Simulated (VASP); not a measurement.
# MnPbO3 (Pm-3m) in VASP: single point with PBEsol+U

Aim: the single point of MnPbO3 with PBEsol+U.

All numbers are computed with VASP 6.6.1; they aren't measurements. Logs are shortened: lines on timing, memory, paths and dates and some standing lists are left out, and cuts for length are marked.

## (1) The cell of the first run

It takes space group Pm-3m (No. 221, cubic). The conventional cell has a = 3.915 Å, b = 3.915 Å, c = 3.915 Å, α = 90.00°, β = 90.00°, γ = 90.00°. Mn (site symmetry m-3m) has 6 O at 1.96 Å within 2.6 Å. Within 3.6 Å of Pb (site symmetry m-3m) lie 12 O at 2.77 Å and 8 Mn at 3.39 Å. O (site symmetry 4/mmm) has 2 Mn at 1.96 Å within 2.6 Å.

## (2) Single point, PBEsol+U, collinear spin, ferromagnetic start

File INCAR:

```
PREC = Accurate
ENCUT = 700
EDIFF = 1E-6
ISMEAR = 0
SIGMA = 0.1
LREAL = F
LASPH = T
NELM = 200
ALGO = Normal
ISIF = 2
LWAVE = F
LCHARG = T
ISPIN = 2
MAGMOM = 2.8 0 0 0 0
LORBIT = 11
LMAXMIX = 4
LDAU = T
LDAUTYPE = 2
LDAUL = 2 -1 -1
LDAUU = 4 0 0
LDAUJ = 0 0 0
LDAUPRINT = 1
GGA = PS
LELF = T
LVHAR = T
NBANDS = 36
GGA_COMPAT = F
```

File KPOINTS:

```
Automatic mesh
0
Gamma
  7 7 7
```

File POSCAR:

```
MnPbO3
1.0
    3.9146330000      0.0000000000      0.0000000000
    0.0000000000      3.9146330000      0.0000000000
    0.0000000000      0.0000000000      3.9146330000
Mn Pb O
1 1 3
Direct
    0.5000000000      0.5000000000      0.5000000000
    0.0000000000      0.0000000000      0.0000000000
    0.0000000000      0.5000000000      0.5000000000
    0.5000000000      0.0000000000      0.5000000000
    0.5000000000      0.5000000000      0.0000000000
```

Potentials or basis: VASP PAW PBE potentials, release 64 (Mn_sv, Pb_d, O).

Command:

```console
$ cat potpaw_PBE.64/Mn_sv/POTCAR potpaw_PBE.64/Pb_d/POTCAR potpaw_PBE.64/O/POTCAR > POTCAR
$ mpirun -np 1 vasp_std > vasp.out
```

OUTCAR:

```text
PREC = Accurate
   ENCUT = 700
   EDIFF = 1E-6
   ISMEAR = 0
   LREAL = F
   LASPH = T
   NELM = 200
   ISIF = 2
   ISPIN = 2
   LORBIT = 11
   GGA = PS

 ion  position               nearest neighbor table
   1  0.500  0.500  0.500-   3 1.96   4 1.96   5 1.96   5 1.96   4 1.96   3 1.96   2 3.39   2 3.39
                             2 3.39   2 3.39   2 3.39   2 3.39   2 3.39   2 3.39
   2  0.000  0.000  0.000-   3 2.77   4 2.77   5 2.77   3 2.77   4 2.77   3 2.77   5 2.77   3 2.77
                             4 2.77   5 2.77   4 2.77   5 2.77   1 3.39   1 3.39   1 3.39   1 3.39
   3  0.000  0.500  0.500-   1 1.96   1 1.96   2 2.77   2 2.77   2 2.77   2 2.77
   4  0.500  0.000  0.500-   1 1.96   1 1.96   2 2.77   2 2.77   2 2.77   2 2.77
   5  0.500  0.500  0.000-   1 1.96   1 1.96   2 2.77   2 2.77   2 2.77   2 2.77

  LATTYP: Found a simple cubic cell.
 ALAT       =     3.9146330000

  Lattice vectors:

 A1 = (   3.9146330000,   0.0000000000,   0.0000000000)
 A2 = (   0.0000000000,   3.9146330000,   0.0000000000)
 A3 = (   0.0000000000,   0.0000000000,   3.9146330000)

Analysis of symmetry for initial positions (statically):
=====================================================================
 Subroutine PRICEL returns:
 Original cell was already a primitive cell.

 Routine SETGRP: Setting up the symmetry group for a
 simple cubic supercell.

 Subroutine GETGRP returns: Found 48 space group operations
 (whereof 48 operations were pure point group operations)
 out of a pool of 48 trial point group operations.

The static configuration has the point symmetry O_h .

Analysis of symmetry for dynamics (positions and initial velocities):
=====================================================================
 Subroutine PRICEL returns:
 Original cell was already a primitive cell.

 Routine SETGRP: Setting up the symmetry group for a
 simple cubic supercell.

 Subroutine GETGRP returns: Found 48 space group operations
 (whereof 48 operations were pure point group operations)
 out of a pool of 48 trial point group operations.

The dynamic configuration has the point symmetry O_h .

Analysis of structural, dynamic, and magnetic symmetry:
=====================================================================
 Subroutine PRICEL returns:
 Original cell was already a primitive cell.

 Routine SETGRP: Setting up the symmetry group for a
 simple cubic supercell.

[... 179 lines left out ...]
  o =  0.9199  v =  1.0000  0.0000  0.0000  0.0000  0.0000  0.0000  0.0000  0.0000  0.0000  0.0000      0.0000  0.0000  0.0000  0.0000  0.0000  0.0000  0.0000  0.0000  0.0000  0.0000

 number of electron      47.0000004 magnetization       3.0068786

 Free energy of the ion-electron system (eV)
  ---------------------------------------------------
  ext. energy  EPLUGINS =         0.00000000
  ---------------------------------------------------
  free energy    TOTEN  =       -33.78174939 eV

  energy without entropy =      -33.77318491  energy(sigma->0) =      -33.77746715

 E-fermi :   6.3844     XC(G=0): -11.9637

 val. band max:        6.3483431939   @ k =   0.4286   0.0000   0.0000
 cond. band min:       6.3923578103   @ k =   0.2857   0.2857   0.1429
 fundamental gap:      0.0440146165
 Fermi energy:         6.3844422053

 spin component 1

 k-point     1 :       0.0000    0.0000    0.0000
  band No.  band energies     occupation
      1     -75.0909      1.00000
      2     -43.8858      1.00000
      3     -43.8858      1.00000
      4     -43.8858      1.00000
      5     -11.7563      1.00000
      6     -10.2688      1.00000
[... 749 lines left out ...]
     34      21.0806      0.00000
     35      23.9068      0.00000
 Fermi energy:         6.3844422053

 spin component 2

 k-point     1 :       0.0000    0.0000    0.0000
  band No.  band energies     occupation
      1     -71.2595      1.00000
      2     -40.1351      1.00000
      3     -40.1351      1.00000
      4     -40.1351      1.00000
      5     -11.8844      1.00000
      6     -10.3695      1.00000
[... 749 lines left out ...]
     34      21.3057      0.00000
     35      24.0329      0.00000
 [bands above 35 left out]

------------------------ aborting loop because EDIFF is reached ----------------------------------------

  FORCE on cell =-STRESS in cart. coord.  units (eV):
  Direction    XX          YY          ZZ          XY          YZ          ZX
  --------------------------------------------------------------------------------------
  -------------------------------------------------------------------------------------
  Total       -3.1519589     -3.1519589     -3.1519589      0.0000000      0.0000000     -0.0000000
  in kB      -84.1817542    -84.1817542    -84.1817542      0.0000000      0.0000000     -0.0000000
  external PRESSURE =     -84.1817542 kB  Pullay stress =       0.0000000 kB

 VOLUME and BASIS-vectors are now :
 -----------------------------------------------------------------------------
  energy-cutoff  :      700.00
  volume of cell :       59.99
      direct lattice vectors                 reciprocal lattice vectors
     3.914633000  0.000000000  0.000000000     0.255451788  0.000000000  0.000000000
     0.000000000  3.914633000  0.000000000     0.000000000  0.255451788  0.000000000
     0.000000000  0.000000000  3.914633000     0.000000000  0.000000000  0.255451788

 POSITION                                       TOTAL-FORCE (eV/Angst)
 -----------------------------------------------------------------------------------
      1.95732      1.95732      1.95732         0.000000      0.000000      0.000000
      0.00000      0.00000      0.00000         0.000000      0.000000      0.000000
      0.00000      1.95732      1.95732         0.000000      0.000000      0.000000
      1.95732      0.00000      1.95732         0.000000      0.000000      0.000000
      1.95732      1.95732      0.00000         0.000000      0.000000      0.000000
 -----------------------------------------------------------------------------------
    total drift:                                0.000000      0.000000      0.000000

  FREE ENERGIE OF THE ION-ELECTRON SYSTEM (eV)
  ---------------------------------------------------
  free  energy   TOTEN  =       -33.7817493896 eV

  energy  without entropy=      -33.7731849137  energy(sigma->0) =      -33.77746715

 total charge

# of ion       s       p       d       tot
------------------------------------------
    1        2.178   6.079   4.419  12.675
    2        1.470   0.371   9.864  11.705
    3        1.564   3.382   0.000   4.947
    4        1.564   3.382   0.000   4.947
    5        1.564   3.382   0.000   4.947
--------------------------------------------------
tot          8.341  16.596  14.283  39.220

 magnetization (x)

# of ion       s       p       d       tot
------------------------------------------
    1        0.014   0.009   3.310   3.332
    2       -0.064   0.018  -0.000  -0.045
    3        0.002  -0.133   0.000  -0.131
    4        0.002  -0.133   0.000  -0.131
    5        0.002  -0.133   0.000  -0.131
--------------------------------------------------
tot         -0.043  -0.372   3.309   2.894
```

stdout:

```text
POSCAR found type information on POSCAR MnPbO
 POSCAR found :  3 types and       5 ions
 scaLAPACK will be used
 -----------------------------------------------------------------------------
|                                                                             |
|                                                                             |
|     You enforced a specific xc type in the INCAR file but a different       |
|     I HOPE YOU KNOW WHAT YOU ARE DOING!                                     |
|                                                                             |
 -----------------------------------------------------------------------------

 LDA part: xc-table for (Slater+PW92), standard interpolation
 POSCAR, INCAR and KPOINTS ok, starting setup
 FFT: planning ... GRIDC
 FFT: planning ... GRID_SOFT
 FFT: planning ... GRID
 WAVECAR not read
 entering main loop
```

Run time: 63 s. Hardware: 1 thread of Intel Xeon 6975P-C (Granite Rapids), shared host; peak memory 0.3 GiB.

Results:

```yaml
Free_energy: -33.7817 eV
Pressure: -8.4 GPa
Band_gap_on_the_k_mesh: zero (filled and empty bands overlap)
Net_moment: 3.01 μB per cell
Site_moments: Mn +3.33; Pb -0.04; O -0.13 μB
Valence_electrons_inside_the_program's_atomic_spheres: Mn 12.68; Pb 11.71; O 4.95
```

Eigenvalues of the final occupation matrices:
```tsv
site	spin	trace	eigenvalues
site 1 d	1	3.88	0.56 0.56 0.92 0.92 0.92
site 1 d	2	0.56	0.07 0.07 0.07 0.18 0.18
```

Caveat: the cell stands under tension; the PAW data sets were made with another functional, which shifts forces and pressure a little; spin-orbit coupling is left out, which moves the levels of the heavy elements; a cell with one magnetic atom can't hold antiferromagnetic order, which such compounds often take. The state reached can hang on the start; a lower one may exist.

The gap in the log of VASP goes by the Fermi energy; the results here count the filled bands.